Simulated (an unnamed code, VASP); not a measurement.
**Cross-check of InP between VASP and the unnamed code**

Wanted: the spread between two codes on one cell, functional and k mesh. Of the first pair: The structure shown is the start of the unnamed-code relaxation below; VASP solves that cell, so the two are compared at the walk's first step.

Program: the unnamed code. Level of theory: plane waves, with VASP 6.6.1 beside it; PBE. Results are calculated unless marked as measured.

## (1) The starting structure

Symmetry: Imm2, No. 44, orthorhombic system. The conventional cell has a = 4.213 Å, b = 4.341 Å, c = 5.898 Å, α = 90.00°, β = 90.00°, γ = 90.00°. P has 4 In at 2.58 to 2.61 Å nearest. Nearest to In lie 4 P at 2.58 to 2.61 Å. Farther neighbours are not listed.

## (2) the unnamed code: relaxation, PBE

The unnamed code runs on its PAW soft_1 files.

The two programs are compared at the cell with which this relaxation starts, whose forces are those of its first step.

Contents of input.yaml:

```yaml
crystal:
  lattice:
    - [0.0450153083, 3.0242403297, 2.9489910768]
    - [3.0242403297, 0.0450153083, 2.9489910768]
    - [3.0692556379, 3.0692556379, -1.0e-10]
  atoms:
    - { symbol: P, position: [0.7515806879, 0.7515806879, 0.7484193121] }
    - { symbol: In, position: [-0.0015806879, -0.0015806879, 0.0015806879] }
  conventional_axes: [[0, 0, 1], [1, -1, 0], [1, 1, -1]]
kpoints:
  mp_grid: { grid: [20, 20, 20] }
hamiltonian:
  xc: pbe
  pseudopotentials: { kind: paw, paw: { folder: soft_1 } }
scf:
  occupations: { method: gaussian, width: 0.02 }
output:
  forces: true
  stress: true
  eigenvalues: true
relax:
  adjacent_minimum: "off"
  f_tol: 0.001
  max_steps: 60
  cell: { stress_tol: 0.01, fix: [a, angles] }
```

On the command line:

```console
$ dft run input.yaml --threads 4 --pin off --max-ram 10240MiB --backend cpu --events-out ev --progress --plain --runs-dir out
```

Numbers of over 12 decimals in the logs are rounded to 6 here.

The program printed:

```text
Engine: dft, aarch64-unknown-linux-gnu
Pseudopotentials: kind: paw
Pseudopotential: P, paw, valence charge 5, recommended cutoff 420 eV (normal), soft_1/P.paw
Pseudopotential: In, paw, valence charge 13, recommended cutoff 420 eV (normal), soft_1/In.paw
Functional definition: PBE
  parameter kappa = 0.804
  parameter beta = 0.066725
  exchange = pbe_x(kappa = kappa, mu = beta*pi^2/3)
  correlation = pbe_c(beta = beta)
Crystal: 2 atoms, lattice volume = 53.931 Å³
Basis set: ecut = 420 eV, 1041 PW (Γ), exchange–correlation on 60×60×60 points (8 copies of the dense FFT grid, shifted against one another)
Bands: 13, of which v1, the nominal top of the filled ones, is band 9 counted from 1 (8 counted from 0)
Symmetry: 4 space group operations
Space group: Imm2 (ITA 44), of the structure as read, at distance tolerance 3.8e-5 Å
k-points: 1166 of 8000 (time reversal used)
Non-local potential: P, projectors of the file, l = 0: 2, l = 1: 2, l = 2: 1
Non-local potential: In, projectors of the file, l = 0: 2, l = 1: 2, l = 2: 2, l = 3: 1
PAW form: soft (Blöchl's): semilocal exchange-correlation on the pseudo side does not see the compensation charge
PAW one-centre angular grid: P, 110 points (default); XC on 64 Gauss nodes
PAW one-centre angular grid: In, 590 points (default); XC on 64 Gauss nodes
Initial density: superposition of atomic densities (chi_scale 0.1, normalization cell, long waves kept (reshape's long-wave potential 0.00 eV rms))
Initial wavefunctions: pseudopotential atomic-orbital guess
Functional: x = pbe(κ = 0.804, μ = 0.219515), c = pbe(β = 0.066725)
SCF iter   1: F=—  HF=-6354.265758 eV  |F-HF|=—  |Δ(HF+E_count)|=         —  Δρ=3.22e-2  dr2=8.21e-1  ethr=3.10e-3  ⟨swp⟩=6.7  Hψ=106462  notcnv=0
preconditioner: auto → none  [insulator: Δε(μ)=0.560 eV  Ē_g=14.228 eV  σ=0.020 eV  W_gap=1.00  n_scr=14 (ndim 8)  ℏωp=21.5 eV  f_vac=0.000  D(μ)=0.00/eV (n_scr^D=0)  ε∞_Penn≈3.3]
SCF iter   2: F=—  HF=-6354.075126 eV  |F-HF|=—  |Δ(HF+E_count)|=   1.91e-1  Δρ=1.52e-2  dr2=9.50e-2  ethr=3.10e-3  ⟨swp⟩=3.3  Hψ=36033  notcnv=0
SCF iter   3: F=—  HF=-6354.064732 eV  |F-HF|=—  |Δ(HF+E_count)|=   1.04e-2  Δρ=6.03e-3  dr2=1.55e-2  ethr=5.28e-4  ⟨swp⟩=2.4  Hψ=25489  notcnv=0
SCF iter   4: F=—  HF=-6354.064578 eV  |F-HF|=—  |Δ(HF+E_count)|=   1.54e-4  Δρ=9.03e-4  dr2=2.90e-4  ethr=8.63e-5  ⟨swp⟩=3.5  Hψ=30992  notcnv=0
SCF iter   5: F=—  HF=-6354.064535 eV  |F-HF|=—  |Δ(HF+E_count)|=   4.31e-5  Δρ=2.32e-4  dr2=1.36e-5  ethr=1.61e-6  ⟨swp⟩=2.0  Hψ=26666  notcnv=0
SCF iter   6: F=—  HF=-6354.064547 eV  |F-HF|=—  |Δ(HF+E_count)|=   1.25e-5  Δρ=2.89e-5  dr2=3.97e-7  ethr=7.53e-8  ⟨swp⟩=2.2  Hψ=21063  notcnv=0
SCF iter   7: F=-6354.064547 eV  HF=-6354.064547 eV  |F-HF|=9.49e-9  |Δ(HF+E_count)|=   2.33e-8  Δρ=6.71e-6  dr2=2.86e-8  ethr=5.56e-10  ⟨swp⟩=7.9  Hψ=82841  notcnv=0
SCF 1 converged in 7 iterations: F = -6354.064547 eV  dr2 = 2.86e-8
  greatest PAW one-centre occupation: 0.981 electrons in one spin orbital (limit 2), on the In atom at site 1 (counted from 0), in its partial waves of l = 2
relax step   1: F+E_penalty+E_count = -6354.06454746 eV  Δ(F+E_penalty+E_count) = +0.000e0 eV  max|allowed force component| = 5.596e-2 eV/Å  Δτ_max = 0.0000 Å  P = -1.062 GPa  Ω = 53.931 Å³  fix = [a, alpha, beta, gamma]  reactions: a -2.721 GPa  (7 SCF iters, dr2 threshold 1.00e-7 eV, accepted)
[...]
relax step   2: F+E_penalty+E_count = -6354.06517657 eV  Δ(F+E_penalty+E_count) = -6.291e-4 eV  max|allowed force component| = 1.353e-2 eV/Å  Δτ_max = 0.0060 Å  P = -0.736 GPa  Ω = 53.587 Å³  energy of the carried Pulay correction = +3.645e-5 eV  fix = [a, alpha, beta, gamma]  reactions: a -2.314 GPa  (4 SCF iters, dr2 threshold 2.00e-7 eV, accepted)
[...]
relax step   3: F+E_penalty+E_count = -6354.06521275 eV  Δ(F+E_penalty+E_count) = -3.617e-5 eV  max|allowed force component| = 6.481e-4 eV/Å  Δτ_max = 0.0015 Å  P = -0.786 GPa  Ω = 53.638 Å³  energy of the carried Pulay correction = +3.105e-5 eV  fix = [a, alpha, beta, gamma]  reactions: a -2.360 GPa  (4 SCF iters, dr2 threshold 1.97e-8 eV, accepted)
[...]
relax step   4: F+E_penalty+E_count = -6354.06518199 eV  Δ(F+E_penalty+E_count) = +3.075e-5 eV  max|allowed force component| = 6.629e-4 eV/Å  Δτ_max = 0.0000 Å  P = -0.787 GPa  Ω = 53.638 Å³  fix = [a, alpha, beta, gamma]  reactions: a -2.360 GPa  stress off target by 8.43e-3 GPa on what of the cell is left free  SCF on the basis re-selected at this cell (its energy is not comparable with the rows above)  (7 SCF iters)
basis re-selected at this cell: Δ(F+E_penalty+E_count) = +3.075e-5 eV, ΔP = -0.000 GPa vs the last step (what re-selecting the basis moved, of the pressure what is left beyond the Pulay correction that the steps carried, after the strain that the cell walked since its last selection, with what the two solves' SCF thresholds leave and, on support functions, any second-order correction that the steps lacked; it is no m [...]
SCF converged after 7 iterations
Free energy (F): -6354.065182 eV
Harris-Foulkes:  -6354.065182 eV  (|F-HF|=3.64e-12)
Internal energy: -6354.065182 eV  (E = F + TS)
E sigma→0 (E₀):  -6354.065182 eV
Fermi energy:    6.462179 eV
--- Per-component energies (eV) ---
  E_band       = -62.992726
  E_kinetic    = 285.675597
  E_local      = -1368.867065  (includes V_loc(G=0)·N_el)
  E_nonlocal   = 359.499502
  E_hartree    = 547.805506
  E_xc         = -214.635565
  E_vxc        = -148.864924  (∫ρ·V_xc dr)
  E_paw        = -4768.301928  (= ΣΔE_a)
  E_vpaw       = -286.046988  (= ΣTr[D̂ρ^β])
  E_aug_tail   = 0.000141  (compensation charges beyond the density's cutoff)
  E_ewald      = -1195.241370
  E_smearing   = -0.000000  (= −TS)
  E_closure    = 0.000000  (closes the sum)
  Σ components = -6354.065182   (vs F -6354.065182, Δ=0.00e0)
--- Forces (eV/Å), atoms counted from 1 ---
  atom   1  P     -0.00000000    -0.00000000    -0.00066287
  atom   2  In     0.00000000     0.00000000     0.00066290
  max |Σ_I F_I| component: 2.83e-8 eV/Å
--- Stress (GPa, compression-positive) ---
       -1.175717      -1.184145       0.000000
       -1.184145      -1.175717       0.000000
        0.000000       0.000000      -0.008270
  P = ⅓ Tr σ = -0.7866 GPa (-7.866 kbar)
--- Band table (eV; the first three rows and the last of 1166) ---
  k-point 0: bands = [... 5 lower, -4.8498, 6.1283, 6.2839, 6.3185, 6.6058, 10.2148, 10.3202, 10.5032]
  k-point 1: bands = [... 5 lower, -4.8244, 5.6763, 6.2451, 6.2541, 7.0324, 10.2316, 10.3527, 10.5449]
  k-point 2: bands = [... 5 lower, -4.7490, 4.9847, 6.1679, 6.1709, 7.4975, 10.2766, 10.4860, 10.6580]
  k-point 1165: bands = [... 5 lower, -2.6859, 0.8836, 3.8964, 4.1703, 7.9116, 8.4471, 15.2486, 15.3628]
--- Relaxed structure (3 steps of the walk, 3 accepted, 1 SCFs on fresh bases) ---
  F+E_penalty+E_count = -6354.06518199 eV   max|allowed force component| = 6.629e-4 eV/Å   (the final SCF, on the basis selected at the relaxed cell)
  cell:  # Å, volume = 53.6380 Å³
    - [0.045008, 3.024248, 2.932943]
    - [3.024248, 0.045008, 2.932943]
    - [3.0692556379, 3.0692556379, -1.0203929178191427e-10]
  atoms:
    - { symbol: P, position: [0.752339, 0.752339, 0.747661] }
    - { symbol: In, position: [-0.00233865, -0.00233865, 0.00233865] }
```

The job ended after 1.7 min (4 threads of Arm Neoverse V1, shared host; peak memory 1.3 GiB).

The column dr2 measures how far the density is from self-consistency, as an energy; F and HF (Harris–Foulkes) agree once it is small.

## (3) VASP: single point, PBE, start cell, pair 1

The same cell, functional, mesh and smearing now go to VASP, with its own data sets.

Lines of VASP's logs that name or quote its potential files are left out.

Contents of INCAR:

```
SYSTEM = InP
PREC = Accurate
ENCUT = 400
EDIFF = 1E-06
NELM = 120
ISMEAR = 0
SIGMA = 0.02
LREAL = .FALSE.
ALGO = Normal
GGA = PE
NBANDS = 15
LORBIT = 11
LWAVE = .FALSE.
LCHARG = .FALSE.
ISIF = 2
LASPH = .TRUE.
GGA_COMPAT = .FALSE.
EFERMI = MIDGAP
KPAR = 2
```

Contents of POSCAR:

```
InP
1.0
    0.0450150000      3.0242400000      2.9489910000
    3.0242400000      0.0450150000      2.9489910000
    3.0692560000      3.0692560000      0.0000000000
P In
1 1
Direct
    0.7515806254      0.7515806254      0.7484192937
    0.9984192899      0.9984192899      0.0015807096
```

Contents of KPOINTS:

```
Automatic mesh
0
Gamma
20 20 20
0 0 0
```

Potentials, in the order of the species: P and In_d (PBE family, release 64).

On the command line:

```console
$ mpirun -np 2 vasp_std
```

The program printed:

```text
[banner, memory and clock lines left out]
running    2 mpi-ranks, on    1 nodes
 distrk:  each k-point on    1 cores,    2 groups
 distr:  one band on    1 cores,    1 groups

 POSCAR found type information on POSCAR P In
 POSCAR found :  2 types and       2 ions
 LDA part: xc-table for (Slater+PW92), standard interpolation
 POSCAR, INCAR and KPOINTS ok, starting setup
 FFT: planning ... GRIDC
 FFT: planning ... GRID_SOFT
 FFT: planning ... GRID
 WAVECAR not read
 entering main loop
       N       E                     dE             d eps       ncg     rms          rms(c)
DAV:   1     0.103472067844E+03    0.10347E+03   -0.72877E+03 35248   0.108E+03
DAV:   2    -0.181581626175E+01   -0.10529E+03   -0.10122E+03 38529   0.274E+02
DAV:   3    -0.860402981601E+01   -0.67882E+01   -0.67566E+01 45333   0.740E+01
DAV:   4    -0.878221332498E+01   -0.17818E+00   -0.17813E+00 45087   0.134E+01
DAV:   5    -0.879060854761E+01   -0.83952E-02   -0.83950E-02 52505   0.239E+00    0.509E+00
DAV:   6    -0.841644850082E+01    0.37416E+00   -0.64850E-01 55557   0.127E+01    0.309E+00
DAV:   7    -0.839463853211E+01    0.21810E-01   -0.15109E-01 49111   0.295E+00    0.119E+00
DAV:   8    -0.839528932163E+01   -0.65079E-03   -0.13247E-02 44931   0.141E+00    0.272E-01
DAV:   9    -0.839599650611E+01   -0.70718E-03   -0.15495E-03 45306   0.471E-01    0.159E-01
DAV:  10    -0.839610400265E+01   -0.10750E-03   -0.19134E-04 54677   0.129E-01    0.105E-01
DAV:  11    -0.839617611138E+01   -0.72109E-04   -0.77940E-05 41805   0.675E-02    0.186E-02
DAV:  12    -0.839617959147E+01   -0.34801E-05   -0.12418E-05 47909   0.512E-02    0.136E-02
DAV:  13    -0.839617999508E+01   -0.40361E-06   -0.99022E-07 32246   0.661E-03
   1 F= -.83961800E+01 E0= -.83961800E+01  d E =-.407361E-26
```

From OUTCAR (step 3):

```text
ion  position               nearest neighbor table
   1  0.752  0.752  0.748-   2 2.58   2 2.58   2 2.61   2 2.61
   2  0.998  0.998  0.002-   1 2.58   1 2.58   1 2.61   1 2.61

  LATTYP: Found a body centered orthorhombic cell.
 ALAT       =     4.2132604004
 B/A-ratio  =     1.0302196041
 C/A-ratio  =     1.3998617317

 Subroutine GETGRP returns: Found  4 space group operations
 (whereof  4 operations were pure point group operations)

The static configuration has the point symmetry C_2v.

 Found   1166 irreducible k-points:

   k-points           NKPTS =   1166   k-points in BZ     NKDIM =   1166   number of bands    NBANDS=     15

   dimension x,y,z NGX =    28 NGY =   28 NGZ =   28
   dimension x,y,z NGXF=    56 NGYF=   56 NGZF=   56

   ENCUT  =  400.0 eV  29.40 Ry    5.42 a.u.   6.89  6.89  7.08*2*pi/ulx,y,z

   NELECT =      18.0000    total number of electrons

 k-points in reciprocal lattice and weights: Automatic mesh
   0.00000000  0.00000000  0.00000000       0.000
   0.05000000 -0.00000000  0.00000000       0.001
   0.10000000 -0.00000000  0.00000000       0.001
   0.15000000 -0.00000000  0.00000000       0.001
   0.20000000 -0.00000000  0.00000000       0.001
   0.25000000 -0.00000000  0.00000000       0.001
   0.30000000 -0.00000000  0.00000000       0.001
   0.35000000 -0.00000000  0.00000000       0.001
   0.40000000 -0.00000000  0.00000000       0.001
[...]
0.25000000  0.25000000  0.50000000       0.000
  -0.25000000  0.25000000  0.50000000       0.000

 average (electrostatic) potential at core
       1 -83.4145       2 -96.3031

 E-fermi :   4.6543

 k-point     1 :       0.0000    0.0000    0.0000
  band No.  band energies     occupation
    ...
      5      -9.4806      2.00000
      6      -6.6038      2.00000
      7       4.3657      2.00000
      8       4.4908      2.00000
      9       4.5157      2.00000
     10       4.7928      0.00000
     11       8.4149      0.00000
     12       8.5390      0.00000
     13       8.7242      0.00000
     14      12.7327      0.00000
    ...

 k-point     2 :       0.0500   -0.0000    0.0000
  band No.  band energies     occupation
    ...
      5      -9.4806      2.00000
      6      -6.5772      2.00000
      7       3.9826      2.00000
      8       4.3345      2.00000
      9       4.4839      2.00000
     10       5.2232      0.00000
     11       8.4625      0.00000
     12       8.5701      0.00000
     13       8.7292      0.00000
     14      12.8939      0.00000
    ...

 k-point     3 :       0.1000   -0.0000    0.0000
  band No.  band energies     occupation
    ...
      5      -9.4806      2.00000
      6      -6.4984      2.00000
      7       3.3023      2.00000
      8       4.2479      2.00000
      9       4.4012      2.00000
     10       5.6505      0.00000
     11       8.5923      0.00000
     12       8.6438      0.00000
     13       8.8056      0.00000
     14      13.1472      0.00000
    ...

  Total       -0.4895238     -0.4895238     -0.1613657     -0.4494182      0.0000000      0.0000000
  in kB      -14.5426830    -14.5426830     -4.7938224    -13.3512328      0.0000008      0.0000008
  external PRESSURE =     -11.2930628 kB  Pullay stress =       0.0000000 kB

  energy-cutoff  :      400.00
  volume of cell :       53.93
      direct lattice vectors                 reciprocal lattice vectors
     0.045015000  3.024240000  2.948991000    -0.167828882  0.167828882  0.169549517
     3.024240000  0.045015000  2.948991000     0.167828882 -0.167828882  0.169549517
     3.069256000  3.069256000  0.000000000     0.162905929  0.162905929 -0.169549462

 POSITION                                       TOTAL-FORCE (eV/Angst)
 -----------------------------------------------------------------------------------
      4.60388      4.60388      4.43281        -0.000000     -0.000000      0.054371
      3.06926      3.06926      5.88866         0.000000      0.000000     -0.054371
 -----------------------------------------------------------------------------------
    total drift:                                0.000055      0.000055      0.000388

  FREE ENERGIE OF THE ION-ELECTRON SYSTEM (eV)
  ---------------------------------------------------
  free  energy   TOTEN  =        -8.3961799951 eV

  energy  without entropy=       -8.3961799951  energy(sigma->0) =       -8.39618000

 total charge
# of ion       s       p       d       tot
------------------------------------------
    1        1.037   1.455   0.000   2.492
    2        0.826   0.697   9.890  11.414
--------------------------------------------------
tot          1.863   2.153   9.890  13.906

[... 3 further parts left out ...]
```

The run ends at a pressure of -1.13 GPa, with forces up to 0.054 eV/Å.

## (4) Differences

Known differences besides the potentials themselves: the cutoff is 420 eV in the unnamed code and 400 eV in VASP. Total energies have different zeros and are not compared.

Forces (eV/Å; atoms numbered as in POSCAR):

| atom | unnamed code x, y, z | VASP x, y, z |
| --- | --- | --- |
| P1 | 0.000, 0.000, 0.056 | 0.000, 0.000, 0.054 |
| In2 | 0.000, 0.000, -0.056 | 0.000, 0.000, -0.054 |

The forces differ by 0.9 meV/Å r.m.s., which is 2.9 % of the r.m.s. force of 0.031 eV/Å (both taken over all components).

## (5) the unnamed code: relaxation, PBE

This run makes the geometry at which the two programs are then compared. The cell compared in this pair holds 53.64 Å³, against 53.93 Å³ for the pair before.

The structure compared here is the end of the unnamed-code relaxation.

This is the run of step 2 again, met here at its other cell.

## (6) VASP: single point, PBE, cell relaxed in part, pair 2

The same cell, functional, mesh and smearing now go to VASP, with its own data sets.

Edit INCAR of step 3 so:

```diff
@@ -2,3 +2,3 @@
 PREC = Accurate
-ENCUT = 400
+ENCUT = 500
 EDIFF = 1E-06
```

Contents of POSCAR:

```
InP
1.0
    0.0450079782      3.0242476598      2.9329433918
    3.0242476598      0.0450079782      2.9329433918
    3.0692556379      3.0692556379     -0.0000000001
P In
1 1
Direct
    0.7523386452      0.7523386452      0.7476613548
    0.9976613548      0.9976613548      0.0023386452
```

KPOINTS is that of step 3.

On the command line:

```console
$ mpirun -np 2 vasp_std
```

The program printed:

```text
[... set-up lines as in an earlier step ...]
 entering main loop
       N       E                     dE             d eps       ncg     rms          rms(c)
DAV:   1     0.111277427147E+03    0.11128E+03   -0.82619E+03 35207   0.127E+03
DAV:   2    -0.101609971626E+01   -0.11229E+03   -0.10787E+03 37990   0.302E+02
DAV:   3    -0.857881495121E+01   -0.75627E+01   -0.75196E+01 45445   0.791E+01
DAV:   4    -0.878361090273E+01   -0.20480E+00   -0.20471E+00 44387   0.144E+01
[...]
DAV:  11    -0.839677953786E+01   -0.71135E-04   -0.73076E-05 42267   0.648E-02    0.171E-02
DAV:  12    -0.839678366089E+01   -0.41230E-05   -0.13777E-05 47643   0.547E-02    0.139E-02
DAV:  13    -0.839678405891E+01   -0.39802E-06   -0.10031E-06 32106   0.700E-03
   1 F= -.83967841E+01 E0= -.83967841E+01  d E =-.186191E-27
```

(Continued in part 2 of 2.)

[Lines on the potential files, build, host, timing and source positions are cut from VASP's logs without a mark.]

[Logs are printed without paths, hosts, clocks, repeated set-up lines and the standing remarks that a program may print on its own settings, such as how far it seeks lower states.]

[Hosts, paths, dates, database ids (printed as entryN), source tags and the programs' standing remarks are cut or masked in the printed files.]

[VASP runs that did not converge can be left out without a line of their own.]
